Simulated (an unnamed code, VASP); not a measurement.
# BN (Qingsongite): VASP beside the unnamed code

Aim: how closely do two programs agree when they are given the same cell, functional and k mesh? The cell is taken from a series of VASP runs on this material, whose earlier steps may have relaxed, scaled or displaced it; both programs get it as it stands.

Program: the unnamed code. Level of theory: plane waves, with VASP 6.6.1 beside it; zone-centre phonons at PBEsol and zone-centre phonons at PBE. Results are calculated unless marked as measured.

## Step 1: The structure

The structure is cubic, space group F-43m (No. 216). Conventional cell: a = 3.608 Å, b = 3.608 Å, c = 3.608 Å, α = 90.00°, β = 90.00°, γ = 90.00°. Nearest to N lie 4 B at 1.56 Å. Nearest to B lie 4 N at 1.56 Å. Farther neighbours and most contacts between anions are not listed.

## Step 2: unnamed code: zone-centre phonons, PBEsol

The unnamed code runs on its default PAW (the set named soft_2) files.

Second derivatives magnify differences that forces hide, and they need a tight electronic threshold.

The input, input.yaml:

```yaml
crystal:
  lattice:
    - [0.0, 1.8037906648, 1.8037906648]
    - [1.8037906648, 0.0, 1.8037906648]
    - [1.8037906648, 1.8037906648, 0.0]
  atoms:
    - { symbol: "N", position: [0.75, 0.75, 0.75] }
    - { symbol: B, position: [0.0, 0.0, 0.0] }
hamiltonian:
  xc: pbesol
  pseudopotentials: { kind: paw }
kpoints:
  mp_grid: { grid: [14, 14, 14] }
scf:
  occupations: { method: fixed }
phonons:
  method: dfpt
  qpoints: [[0, 0, 0]]
  dielectric: true
  rigid_motions: translations
```

Started as:

```bash
$ dft run input.yaml --threads 4 --pin off --max-ram 9216MiB --backend cpu --events-out ev --progress --plain --runs-dir out
```

Numbers of over 12 decimals in the logs are rounded to 6 here.

Log:

```text
Engine: dft, aarch64-unknown-linux-gnu
Pseudopotentials: kind: paw
Pseudopotential: N, paw, valence charge 5, recommended cutoff 420 eV (normal), N.paw
Pseudopotential: B, paw, valence charge 3, recommended cutoff 420 eV (normal), B.paw
Functional definition: PBEsol
  exchange = pbesol_x
  correlation = pbesol_c
Crystal: 2 atoms, lattice volume = 11.738 Å³
Basis set: ecut = 420 eV, 259 PW (Γ), exchange–correlation on 36×36×36 points (8 copies of the dense FFT grid, shifted against one another)
Bands: 8, of which v1, the nominal top of the filled ones, is band 4 counted from 1 (3 counted from 0)
Symmetry: 24 space group operations
k-points: 428 of 2744 (irreducible under 4 space group operations, time reversal used)
Non-local potential: N, projectors of the file, l = 0: 2, l = 1: 2, l = 2: 1
Non-local potential: B, projectors of the file, l = 0: 2, l = 1: 2, l = 2: 1
PAW form: soft (Blöchl's): semilocal exchange-correlation on the pseudo side does not see the compensation charge
PAW frozen core: N, regenerated for the run's functional, and the local potential with it (the file was generated under x = pbe(κ = 0.804, μ = 0.219515), c = pbe(β = 0.066725))
PAW frozen core: B, regenerated for the run's functional, and the local potential with it (the file was generated under x = pbe(κ = 0.804, μ = 0.219515), c = pbe(β = 0.066725))
PAW one-centre angular grid: N, 110 points (default); XC on 64 Gauss nodes
PAW one-centre angular grid: B, 110 points (default); XC on 64 Gauss nodes
Initial density: superposition of atomic densities (neutral atoms: chi_scale 0, normalization atom), corrected by the library's trained network
Initial wavefunctions: pseudopotential atomic-orbital guess
Functional: x = pbesol(κ = 0.804, μ = 0.123457), c = pbesol(β = 0.046)
SCF iter   1: F=—  HF=-533.838857 eV  |F-HF|=—  |Δ(HF+E_count)|=         —  Δρ=9.06e-3  dr2=7.37e-3  ethr=1.77e-3  ⟨swp⟩=3.9  Hψ=19376  notcnv=0  defer=722
preconditioner: auto → none  [insulator: Δε(μ)=4.214 eV  Ē_g=20.009 eV  n_scr=0 (ndim 8)  ℏωp=30.7 eV  f_vac=0.000  ε∞_Penn≈3.3]
SCF iter   2: F=—  HF=-533.836583 eV  |F-HF|=—  |Δ(HF+E_count)|=   2.27e-3  Δρ=2.55e-3  dr2=5.83e-4  ethr=9.21e-5  ⟨swp⟩=2.3  Hψ=8069  notcnv=0  defer=837
SCF iter   3: F=—  HF=-533.836412 eV  |F-HF|=—  |Δ(HF+E_count)|=   1.71e-4  Δρ=8.44e-4  dr2=5.95e-5  ethr=7.29e-6  ⟨swp⟩=3.0  Hψ=5885  notcnv=0  defer=837
SCF iter   4: F=—  HF=-533.836398 eV  |F-HF|=—  |Δ(HF+E_count)|=   1.32e-5  Δρ=1.53e-4  dr2=1.47e-6  ethr=7.44e-7  ⟨swp⟩=2.0  Hψ=5136  notcnv=0  defer=30
SCF iter   5: F=—  HF=-533.836399 eV  |F-HF|=—  |Δ(HF+E_count)|=   5.69e-7  Δρ=9.79e-6  dr2=4.73e-9  ethr=1.84e-8  ⟨swp⟩=2.0  Hψ=5111  notcnv=0
SCF iter   6: F=-533.836399 eV  HF=-533.836399 eV  |F-HF|=2.15e-11  |Δ(HF+E_count)|=   2.61e-9  Δρ=6.98e-7  dr2=1.42e-11  ethr=1.25e-12  ⟨swp⟩=5.1  Hψ=20612  notcnv=0
SCF 1 converged in 6 iterations: F = -533.836399 eV  dr2 = 1.42e-11
  greatest PAW one-centre occupation: 0.785 electrons in one spin orbital (limit 2), on the N atom at site 0 (counted from 0), in its partial waves of l = 0
NSCF: frozen V_eff on 2 k-points
DFPT response loops at Γ: preconditioner auto → none (the input reference at scf.mixing.eps_inf says where Resta's filter doesn't serve); β = 0.50; Broyden in place of MSR1
SCF converged after 6 iterations
Free energy (F): -533.836399 eV
Harris-Foulkes:  -533.836399 eV  (|F-HF|=2.15e-11)
Internal energy: -533.836399 eV  (E = F + TS)
E sigma→0 (E₀):  -533.836399 eV
Fermi energy:    11.233458 eV
--- Per-component energies (eV) ---
  E_band       = 26.456228
  E_kinetic    = 185.330188
  E_local      = -173.777846  (includes V_loc(G=0)·N_el)
  E_nonlocal   = 56.753385
  E_hartree    = 48.274436
  E_xc         = -92.759793
  E_vxc        = -115.804774  (∫ρ·V_xc dr)
  E_paw        = -198.578044  (= ΣΔE_a)
  E_vpaw       = -22.593724  (= ΣTr[D̂ρ^β])
  E_aug_tail   = 0.000101  (compensation charges beyond the density's cutoff)
  E_ewald      = -359.121636
  E_core_change = 0.042810  (= ΣΔE_core)
  E_smearing   = -0.000000  (= −TS)
  E_closure    = 0.000000  (closes the sum)
  Σ components = -533.836399   (vs F -533.836399, Δ=0.00e0)
--- Band table (eV; the first three rows and the last of 428) ---
  k-point 0: bands = ["-9.0889", "11.2335", "11.2335", "11.2335", "20.0328", "20.0328", "20.0328", "21.5738"]
  k-point 1: bands = ["-8.9633", "10.5415", "11.0973", "11.0973", "20.1940", "20.2397", "20.2397", "22.0009"]
  k-point 2: bands = ["-8.5896", "8.8622", "10.7484", "10.7484", "20.4653", "20.7532", "20.7532", "23.0709"]
  k-point 427: bands = ["-3.1967", "3.1860", "4.1458", "5.3441", "20.6668", "23.9632", "26.0360", "26.3954"]
--- Phonons (Γ-DFPT): 2 representative perturbations + reference, on 428 of 2744 k-points (Σ response iterations 6) ---
  k mesh reduced under 4 symmetry operations, with k and −k counted as one. Each operation leaves every solved perturbation unchanged. A smaller set is not considered because the run solves the response to a homogeneous field
  ASR residual: 2.567e-4 → 0.000e0 eV/Å²; symmetrization residual: 6.301e-7 eV/Å²
  ASR residual per site (eV/Å²): 2.57e-4 8.31e-5
  Γ frequencies (cm⁻¹): 0.00 0.00 0.00 1044.50 1044.50 1044.50
  ε∞ (high-frequency dielectric tensor):
        4.633549     0.000000    -0.000000
       -0.000000     4.633549    -0.000000
        0.000000     0.000000     4.633549
  ε⁰ (static dielectric tensor: ions relaxed, cell fixed):
        6.914278     0.000000    -0.000000
       -0.000000     6.914278    -0.000000
        0.000000     0.000000     6.914278
  ε⁰ − ε∞ (ionic part):
        2.280729     0.000000     0.000000
        0.000000     2.280729     0.000000
        0.000000     0.000000     2.280729
  softest optical mode at Γ: 1044.50 cm⁻¹; the repairs (sum rule, projections) moved no ω² at Γ by more than (2.25 cm⁻¹)²
  Born effective charges Z* (e; rows j = field, columns β = displacement):
    site 0:
        -1.90300    0.00000   -0.00000
        -0.00000   -1.90300   -0.00000
        -0.00000    0.00000   -1.90300
    site 1:
         1.90300   -0.00000    0.00000
         0.00000    1.90300    0.00000
         0.00000   -0.00000    1.90300
  Z* charge neutrality: 5.328e-6 e pre-enforcement
  k-mesh period / interband length: 35.7 Å / 1.32 Å = 27.16 at k = (0.0000, -0.5000, -0.5000), direct gap 9.265 eV — 14 or more, which is no proof of convergence
  optical modes at Γ without the LO–TO term, one row a degenerate level:
      ω (cm⁻¹)  modes    IR ((D/Å)²/amu)
       1044.50      3            41.0810
  optical modes at Γ + LO–TO along q̂ = [1.0000, 0.0000, 0.0000]:
      ω (cm⁻¹)  modes    IR ((D/Å)²/amu)
       1044.50      2            27.3873
       1275.93      1            13.6937
  optical modes at Γ + LO–TO along q̂ = [0.0000, 1.0000, 0.0000]:
      ω (cm⁻¹)  modes    IR ((D/Å)²/amu)
       1044.50      2            27.3873
       1275.93      1            13.6937
  optical modes at Γ + LO–TO along q̂ = [0.0000, 0.0000, 1.0000]:
      ω (cm⁻¹)  modes    IR ((D/Å)²/amu)
       1044.50      2            27.3873
       1275.93      1            13.6937
--- Phonons (arbitrary-q DFPT): 1 explicit q-point ---
  q = [0, 0, 0] (of the zone-centre solve; hermiticity 5.15e-8, symmetrization 2.25e-15): -0.00 -0.00 0.00 1044.50 1044.50 1044.50
  sum rule: each row above includes the acoustic sum rule's correction from the zone centre's row sums; it moved no ω² by more than (2.23 cm⁻¹)²
```

Run time: 8.9 s. Hardware: 4 threads of Arm Neoverse N1, shared host; peak memory 0.4 GiB; 31 s of CPU time.

The column dr2 measures how far the density is from self-consistency, as an energy; F and HF (Harris–Foulkes) agree once it is small.

(Part 1 of 3 ends here.)

[Lines on the potential files, build, host, timing and source positions are cut from VASP's logs without a mark.]

[Logs are printed without paths, hosts, clocks, repeated set-up lines and the standing remarks that a program may print on its own settings, such as how far it seeks lower states.]

[Hosts, paths, dates, database ids (printed as entryN), source tags and the programs' standing remarks are cut or masked in the printed files.]
